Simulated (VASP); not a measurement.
# PW (Pnma) in VASP: further runs

Runs on PW. Level: PBEsol. Tasks: single point.

Everything below comes from runs of VASP 6.6.1. Logs are shortened: lines on timing, memory, paths and dates and some standing lists are left out, and cuts for length are marked.

## (1) The cell of the first run

Symmetry: Pnma, No. 62, orthorhombic system. The conventional cell has a = 5.697 Å, b = 3.240 Å, c = 6.201 Å, α = 90.00°, β = 90.00°, γ = 90.00°. P (site symmetry m) has 6 W at 2.46 to 2.53 Å and 4 P at 2.76 to 3.24 Å within 3.3 Å. W (site symmetry m) has 6 P at 2.46 to 2.53 Å and 6 W at 2.84 to 3.24 Å within 3.3 Å.

## (2) Single point, PBEsol

Contents of INCAR:

```
PREC = Accurate
ENCUT = 500
EDIFF = 1E-6
ISMEAR = 0
SIGMA = 0.1
LREAL = F
LASPH = T
NELM = 120
ALGO = Normal
ISIF = 2
LWAVE = F
LCHARG = T
GGA = PS
LELF = T
LVHAR = T
NBANDS = 48
GGA_COMPAT = F
```

Contents of KPOINTS:

```
Automatic mesh
0
Gamma
  4 6 4
```

Contents of POSCAR:

```
PW
1.0
    5.6972874694      0.0000000000      0.0000000000
    0.0000000000      3.2395693836      0.0000000000
    0.0000000000      0.0000000000      6.2005462284
P W
4 4
Direct
    0.8174188581      0.7500000000      0.5657276941
    0.1825811419      0.2500000000      0.4342723059
    0.6825811419      0.2500000000      0.0657276941
    0.3174188581      0.7500000000      0.9342723059
   -0.0138209058      0.7500000000      0.1877168939
    0.0138209058      0.2500000000      0.8122831061
    0.5138209058      0.2500000000      0.6877168939
    0.4861790942      0.7500000000      0.3122831061
```

Potentials or basis: VASP PAW PBE potentials, release 64 (P, W_sv).

The run is started by

```
$ cat potpaw_PBE.64/P/POTCAR potpaw_PBE.64/W_sv/POTCAR > POTCAR
$ mpirun -np 1 vasp_std > vasp.out
```

OUTCAR:

```text
PREC = Accurate
   ENCUT = 500
   EDIFF = 1E-6
   ISMEAR = 0
   LREAL = F
   LASPH = T
   NELM = 120
   ISIF = 2
   GGA = PS

 ion  position               nearest neighbor table
   1  0.817  0.750  0.566-   8 2.46   7 2.49   7 2.49   6 2.49   6 2.49   5 2.53   2 2.76   2 2.76

   2  0.183  0.250  0.434-   7 2.46   8 2.49   8 2.49   5 2.49   5 2.49   6 2.53   1 2.76   1 2.76

   3  0.683  0.250  0.066-   6 2.46   5 2.49   5 2.49   8 2.49   8 2.49   7 2.53   4 2.76   4 2.76

   4  0.317  0.750  0.934-   5 2.46   6 2.49   6 2.49   7 2.49   7 2.49   8 2.53   3 2.76   3 2.76

   5  0.986  0.750  0.188-   4 2.46   3 2.49   3 2.49   2 2.49   2 2.49   1 2.53   6 2.84   6 2.84
                             8 2.95   8 2.95
   6  0.014  0.250  0.812-   3 2.46   4 2.49   4 2.49   1 2.49   1 2.49   2 2.53   5 2.84   5 2.84
                             7 2.95   7 2.95
   7  0.514  0.250  0.688-   2 2.46   1 2.49   1 2.49   4 2.49   4 2.49   3 2.53   8 2.84   8 2.84
                             6 2.95   6 2.95
   8  0.486  0.750  0.312-   1 2.46   2 2.49   2 2.49   3 2.49   3 2.49   4 2.53   7 2.84   7 2.84
                             5 2.95   5 2.95

  LATTYP: Found a simple orthorhombic cell.
 ALAT       =     3.2395693836
 B/A-ratio  =     1.7586557949
 C/A-ratio  =     1.9140032190

  Lattice vectors:

 A1 = (   0.0000000000,  -3.2395693836,   0.0000000000)
 A2 = (   5.6972874694,   0.0000000000,   0.0000000000)
 A3 = (   0.0000000000,   0.0000000000,   6.2005462284)

Analysis of symmetry for initial positions (statically):
=====================================================================
 Subroutine PRICEL returns:
 Original cell was already a primitive cell.

 Routine SETGRP: Setting up the symmetry group for a
 simple orthorhombic supercell.

 Subroutine GETGRP returns: Found  8 space group operations
 (whereof  2 operations were pure point group operations)
 out of a pool of  8 trial point group operations.

The static configuration has the point symmetry S_2 .
 The point group associated with its full space group is D_2h.

Analysis of symmetry for dynamics (positions and initial velocities):
=====================================================================
 Subroutine PRICEL returns:
 Original cell was already a primitive cell.

 Routine SETGRP: Setting up the symmetry group for a
 simple orthorhombic supercell.

 Subroutine GETGRP returns: Found  8 space group operations
 (whereof  2 operations were pure point group operations)
 out of a pool of  8 trial point group operations.

The dynamic configuration has the point symmetry S_2 .
 The point group associated with its full space group is D_2h.

 Subroutine INISYM returns: Found  8 space group operations
 (whereof  2 operations are pure point group operations),
 and found     1 'primitive' translations

----------------------------------------------------------------------------------------

                                     Primitive cell

  volume of cell :     114.4420

  direct lattice vectors                    reciprocal lattice vectors
     5.697287469  0.000000000  0.000000000     0.175522124  0.000000000  0.000000000
     0.000000000  3.239569384  0.000000000     0.000000000  0.308683001  0.000000000
     0.000000000  0.000000000  6.200546228     0.000000000  0.000000000  0.161276114

  length of vectors
     5.697287469  3.239569384  6.200546228     0.175522124  0.308683001  0.161276114

  position of ions in fractional coordinates (direct lattice)
     0.817418858  0.750000000  0.565727694
     0.182581142  0.250000000  0.434272306
     0.682581142  0.250000000  0.065727694
     0.317418858  0.750000000  0.934272306
     0.986179094  0.750000000  0.187716894
     0.013820906  0.250000000  0.812283106
     0.513820906  0.250000000  0.687716894
     0.486179094  0.750000000  0.312283106

  ion indices of the primitive-cell ions
   primitive index   ion index
                 1           1
                 2           2
                 3           3
                 4           4
                 5           5
                 6           6
                 7           7
                 8           8

----------------------------------------------------------------------------------------

 KPOINTS: Automatic mesh

Automatic generation of k-mesh.
 Grid dimensions read from file:
 generate k-points for:    4    6    4

 Generating k-lattice:

  Cartesian coordinates                     Fractional coordinates (reciprocal lattice)
     0.043880531  0.000000000  0.000000000     0.250000000  0.000000000  0.000000000
     0.000000000  0.051447167  0.000000000     0.000000000  0.166666667  0.000000000
     0.000000000  0.000000000  0.040319028     0.000000000  0.000000000  0.250000000

  Length of vectors
     0.043880531  0.051447167  0.040319028

  Shift w.r.t. Gamma in fractional coordinates (k-lattice)
     0.000000000  0.000000000  0.000000000

 Subroutine IBZKPT returns following result:
 ===========================================

 Found     36 irreducible k-points:

 Following reciprocal coordinates:
            Coordinates               Weight
  0.000000  0.000000  0.000000      1.000000
  0.250000  0.000000  0.000000      2.000000
  0.500000  0.000000  0.000000      1.000000
  0.000000  0.166667  0.000000      2.000000
  0.250000  0.166667  0.000000      4.000000
  0.500000  0.166667  0.000000      2.000000
[... 16 lines left out ...]
  0.250000  0.500000  0.250000      4.000000
  0.500000  0.500000  0.250000      2.000000
 [... further k-points ...]
   k-points           NKPTS =     36   k-points in BZ     NKDIM =     36   number of bands    NBANDS=     48
   number of dos      NEDOS =    301   number of ions     NIONS =      8
   total plane-waves  NPLWV =  48384
   dimension x,y,z NGX =    42 NGY =   24 NGZ =   48
   dimension x,y,z NGXF=    84 NGYF=   48 NGZF=   96
   ions per type =               4   4
   NGX,Y,Z   is equivalent  to a cutoff of  12.26, 12.32, 12.87 a.u.
   NGXF,Y,Z  is equivalent  to a cutoff of  24.51, 24.63, 25.74 a.u.
 SYSTEM =  unknown system
   PREC   = accura    normal or accurate (medium, high low for compatibility)
   ISTART =      0    job   : 0-new  1-cont  2-samecut
   ICHARG =      2    charge: 1-file 2-atom 10-const
   ISPIN  =      1    spin polarized calculation?
   LNONCOLLINEAR =      F non collinear calculations
   LSORBIT =      F    spin-orbit coupling
   LASPH  =      T    aspherical Exc in radial PAW
   ENCUT  =  500.0 eV  36.75 Ry    6.06 a.u.  10.39  5.91 11.31*2*pi/ulx,y,z
   NELM   =    120;   NELMIN=  2; NELMDL= -5     # of ELM steps
   EDIFF  = 0.1E-05   stopping-criterion for ELM
   LREAL  =      F    real-space projection
   EDIFFG = 0.1E-04   stopping-criterion for IOM
   NSW    =      0    number of steps for IOM
   IBRION =     -1    ionic relax: 0-MD 1-quasi-New 2-CG
   NFREE  =      0    steps in history (QN), initial steepest desc. (CG)
   ISIF   =      2    stress and relaxation
   ISYM   =      2    0-nonsym 1-usesym 2-fastsym
   POTIM  = 0.5000    time-step for ionic-motion
   TEBEG  =    0.0;   TEEND  =   0.0 temperature during run
   PSTRESS=    0.0 pullay stress
   NELECT =      76.0000    total number of electrons
   NUPDOWN=      -1.0000    fix difference up-down
   EMIN   =  10.00;   EMAX   =-10.00  energy-range for DOS
   EFERMI =   0.00;   METHOD = LEGACY
   ISMEAR =     0;   SIGMA  =   0.10  broadening in eV -4-tet -1-fermi 0-gaus
   EFERMI_NEDOS =   21; number of points for ismear=-14 and -15
   IALGO  =     38    algorithm
   IMIX   =      4    mixing-type and parameters
     AMIX     =   0.40;   BMIX     =  1.00
     AMIX_MAG =   1.60;   BMIX_MAG =  1.00
  volume/ion in A,a.u.               =      14.31        96.54
  Fermi-wavevector in a.u.,A,eV,Ry     =   1.428294  2.699084 27.756203  2.040023
  Thomas-Fermi vector in A             =   2.548371
   LORBIT       =      0    0 simple, 1 ext, 2 COOP (PROOUT), +10 PAW based schemes
   GGA     = PS    functional components
   LHFCALC =     F    Hartree Fock is set to
   AEXX    =    0.0000 exact exchange contribution
   IVDW    =     0    specifies the selected vdW correction
   LEPSILON=     F    determine dielectric tensor
   LRPA    =     F    only Hartree local field effects (RPA)
 non-spin polarized calculation
 Gauss-broadening in eV      SIGMA  =   0.10
  energy-cutoff  :      500.00
  volume of cell :      114.44
 maximum number of plane-waves:      2941
 NGX is ok and might be reduce to    42
   NGX = 21   NGY = 11   NGZ = 23

 number of electron      76.0000007 magnetization

 Free energy of the ion-electron system (eV)
  ---------------------------------------------------
  ext. energy  EPLUGINS =         0.00000000
  ---------------------------------------------------
  free energy    TOTEN  =       -81.93864955 eV

  energy without entropy =      -81.92174890  energy(sigma->0) =      -81.93019923

 E-fermi :  11.4330     XC(G=0): -12.9068

 val. band max:       11.4005862386   @ k =   0.2500   0.1667   0.2500
 cond. band min:      11.4433363115   @ k =   0.0000   0.5000   0.0000
 fundamental gap:      0.0427500729
 Fermi energy:        11.4329777851

 k-point     1 :       0.0000    0.0000    0.0000
  band No.  band energies     occupation
      1     -62.7622      2.00000
      2     -62.7382      2.00000
      3     -62.7237      2.00000
      4     -62.6997      2.00000
      5     -27.3545      2.00000
      6     -27.2863      2.00000
[... 40 lines left out ...]
     47      14.9467      0.00000
     48      15.0166      0.00000

 k-point     2 :       0.2500    0.0000    0.0000
  band No.  band energies     occupation
      1     -62.7587      2.00000
      2     -62.7417      2.00000
      3     -62.7201      2.00000
      4     -62.7032      2.00000
      5     -27.3218      2.00000
      6     -27.2377      2.00000
[... 40 lines left out ...]
     47      14.7826      0.00000
     48      15.0011      0.00000

 k-point     3 :       0.5000    0.0000    0.0000
  band No.  band energies     occupation
      1     -62.7501      2.00000
      2     -62.7501      2.00000
      3     -62.7117      2.00000
      4     -62.7117      2.00000
      5     -27.2689      2.00000
      6     -27.2689      2.00000
[... 40 lines left out ...]
     47      14.2445      0.00000
     48      14.2445      0.00000

 k-point     4 :       0.0000    0.1667    0.0000
  band No.  band energies     occupation
      1     -62.7579      2.00000
      2     -62.7339      2.00000
      3     -62.7246      2.00000
      4     -62.7007      2.00000
      5     -27.3413      2.00000
      6     -27.2787      2.00000
[... 958 lines left out ...]
     47      15.3289      0.00000
     48      15.3289      0.00000

 k-point    23 :       0.2500    0.5000    0.2500
  band No.  band energies     occupation
      1     -62.7328      2.00000
      2     -62.7328      2.00000
      3     -62.7159      2.00000
      4     -62.7159      2.00000
      5     -27.2676      2.00000
      6     -27.2676      2.00000
[... 40 lines left out ...]
     47      15.3590      0.00000
     48      15.3592      0.00000

 k-point    24 :       0.5000    0.5000    0.2500
  band No.  band energies     occupation
      1     -62.7243      2.00000
      2     -62.7243      2.00000
      3     -62.7243      2.00000
      4     -62.7243      2.00000
      5     -27.2462      2.00000
      6     -27.2462      2.00000
[... 40 lines left out ...]
     47      14.6926      0.00000
     48      14.6926      0.00000

 [... further k-points ...]

------------------------ aborting loop because EDIFF is reached ----------------------------------------

  FORCE on cell =-STRESS in cart. coord.  units (eV):
  Direction    XX          YY          ZZ          XY          YZ          ZX
  --------------------------------------------------------------------------------------
  -------------------------------------------------------------------------------------
  Total        0.2017201      0.2017457      0.3906067      0.0000000      0.0000000      0.0000000
  in kB        2.8240635      2.8244208      5.4684580      0.0000000      0.0000000      0.0000000
  external PRESSURE =       3.7056474 kB  Pullay stress =       0.0000000 kB

 VOLUME and BASIS-vectors are now :
 -----------------------------------------------------------------------------
  energy-cutoff  :      500.00
  volume of cell :      114.44
      direct lattice vectors                 reciprocal lattice vectors
     5.697287469  0.000000000  0.000000000     0.175522124  0.000000000  0.000000000
     0.000000000  3.239569384  0.000000000     0.000000000  0.308683001  0.000000000
     0.000000000  0.000000000  6.200546228     0.000000000  0.000000000  0.161276114

 POSITION                                       TOTAL-FORCE (eV/Angst)
 -----------------------------------------------------------------------------------
      4.65707      2.42968      3.50782         0.019289     -0.000000     -0.011509
      1.04022      0.80989      2.69273        -0.019289     -0.000000      0.011509
      3.88886      0.80989      0.40755        -0.019289     -0.000000     -0.011509
      1.80843      2.42968      5.79300         0.019289     -0.000000      0.011509
      5.61855      2.42968      1.16395        -0.002349     -0.000000      0.022760
      0.07874      0.80989      5.03660         0.002349      0.000000     -0.022760
      2.92739      0.80989      4.26422         0.002349     -0.000000      0.022760
      2.76990      2.42968      1.93633        -0.002349     -0.000000     -0.022760
 -----------------------------------------------------------------------------------
    total drift:                                0.000000     -0.000000      0.000000

  FREE ENERGIE OF THE ION-ELECTRON SYSTEM (eV)
  ---------------------------------------------------
  free  energy   TOTEN  =       -81.9386495525 eV

  energy  without entropy=      -81.9217488995  energy(sigma->0) =      -81.93019923
```

Run time: 4.8 min. Hardware: 1 thread of Oxide Virtual Turin-like, shared host; peak memory 0.26 GiB.

Results:

```yaml
Free_energy: -81.9386 eV
Pressure: 0.4 GPa
Largest_force: 0.023 eV/Å
Band_gap_on_the_k_mesh: zero (bands 38 and 39 overlap by 1.58 eV)
```

Forces in eV/Å, atoms in the order of the input:
```
P    0.019  0.000 -0.012
P   -0.019  0.000  0.012
P   -0.019  0.000 -0.012
P    0.019  0.000  0.012
W   -0.002  0.000  0.023
W    0.002  0.000 -0.023
W    0.002  0.000  0.023
W   -0.002  0.000 -0.023
```

Stress tensor (GPa, compression positive):
```
0.28 0.00 0.00
0.00 0.28 0.00
0.00 0.00 0.55
```

Levels at points of the mesh, in eV from the Fermi level:
```tsv
k point	band 36	band 37	band 38	band 39	band 40	band 41
(0.00, 0.00, 0.00)	-0.98	-0.85	-0.59	-0.55	0.56	0.88
(0.50, 0.00, 0.00)	-1.23	-0.53	-0.53	0.57	0.57	1.41
(0.00, 0.50, 0.00)	-2.50	-0.31	-0.31	0.01	0.01	2.11
(0.50, 0.50, 0.00)	-2.55	1.03	1.03	1.03	1.03	2.38
(0.00, 0.00, 0.50)	-1.74	-1.41	-1.41	0.17	0.17	0.99
(0.50, 0.00, 0.50)	-1.49	-0.83	-0.83	0.44	0.44	0.81
(0.00, 0.50, 0.50)	-1.82	-0.41	-0.41	0.60	0.60	2.24
(0.50, 0.50, 0.50)	-2.09	0.42	0.42	0.42	0.42	2.25
```

Caveat: the PAW data sets were made with another functional, which shifts forces and pressure a little; spin-orbit coupling is left out, which moves the levels of the heavy elements.

(Continued in part 2 of 2.)

The gap in the log of VASP goes by the Fermi energy; the results here count the filled bands.